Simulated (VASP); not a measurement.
## YAl2: free energy less that at the narrowest width against fermi-Dirac width σ, fitted and tested on a withheld row

System: YAl2, 2 Y and 4 Al in the cell, space group Fd-3m. From the study “YAl2: accuracy against cost in the speed settings and smearing”.

Method: convergence of LDA results with the smearing; plane waves and PAW (VASP 6.6.1). No setting beats the 8.4 s of PREC = Normal by a fifth or more; the slowest converged run is ISYM = 0, at 46 s. On a shared host such times are rough. Forces vanish by symmetry in this cell, so the series can't test them.

One cell and one 6×6×6 mesh.

The table, with one value held back:

| Fermi-Dirac width σ (eV) | free energy less that at the narrowest width (meV/atom) |
| --- | --- |
| 0.01 | 0.0 |
| 0.05 | -3.4 |
| 0.1 | -10.5 |
| 0.2 | ? |
| 0.5 | -216.0 |

Q: Choose a law, fit it, and give the withheld free energy less that at the narrowest width (fermi-Dirac width σ = 0.2 eV).

**Law.** In a metal whose density of states N is smooth at the Fermi level, smearing lowers the free energy by π² N σ²/6; the slope and curvature of N add a term in σ⁴, so the fit is a parabola in s = σ². In symbols, F = c0 + c1 s + c2 s², with free energy less that at the narrowest width in meV/atom.

**Fit.** Least squares on 4 rows gives c0 = -0.28349, c1 = -1041.72 and c2 = 715.425.

| Fermi-Dirac width σ (eV) | s | computed | fit | computed − fit |
| --- | --- | --- | --- | --- |
| 0.01 | 1.000e-4 | 0.0 | -0.39 | 0.39 |
| 0.05 | 0.0025 | -3.4 | -2.88 | -0.52 |
| 0.1 | 0.01 | -10.5 | -10.63 | 0.13 |
| 0.5 | 0.25 | -216.0 | -216.00 | 0.00 |

The linear term gives N = 0.63 states per eV and atom, an average over the width; on a finite mesh the narrowest widths see single levels, not a smooth N.

**Prediction.** At fermi-Dirac width σ = 0.2 eV, s = 0.04, so the law predicts -40.81 meV/atom. The computed value is -35.7 meV/atom, 5.11 above the prediction. The row lies between fitted rows, so this is an interpolation.

So the prediction fails: the law follows the fitted rows but not this one.

Measured cost of this study's runs, whether or not they are used above (VASP, SCF, LDA, YAl2, 6 atoms, k-mesh 6×6×6, cutoff 400 eV): 24 runs, 8.4 to 46 s each, on 8 MPI ranks of Intel Xeon Platinum 8259CL at 2.50GHz (Skylake/Cascade Lake), shared host.

[Hosts, paths, dates, database ids (printed as entryN), source tags and the programs' standing remarks are cut or masked in the printed files.]

[A measured line is paired with the nearest computed mode of its activity, which favours agreement.]

[In band tables of VASP the shares of atoms and orbitals are scaled to a sum of 1 inside the atoms' spheres.]
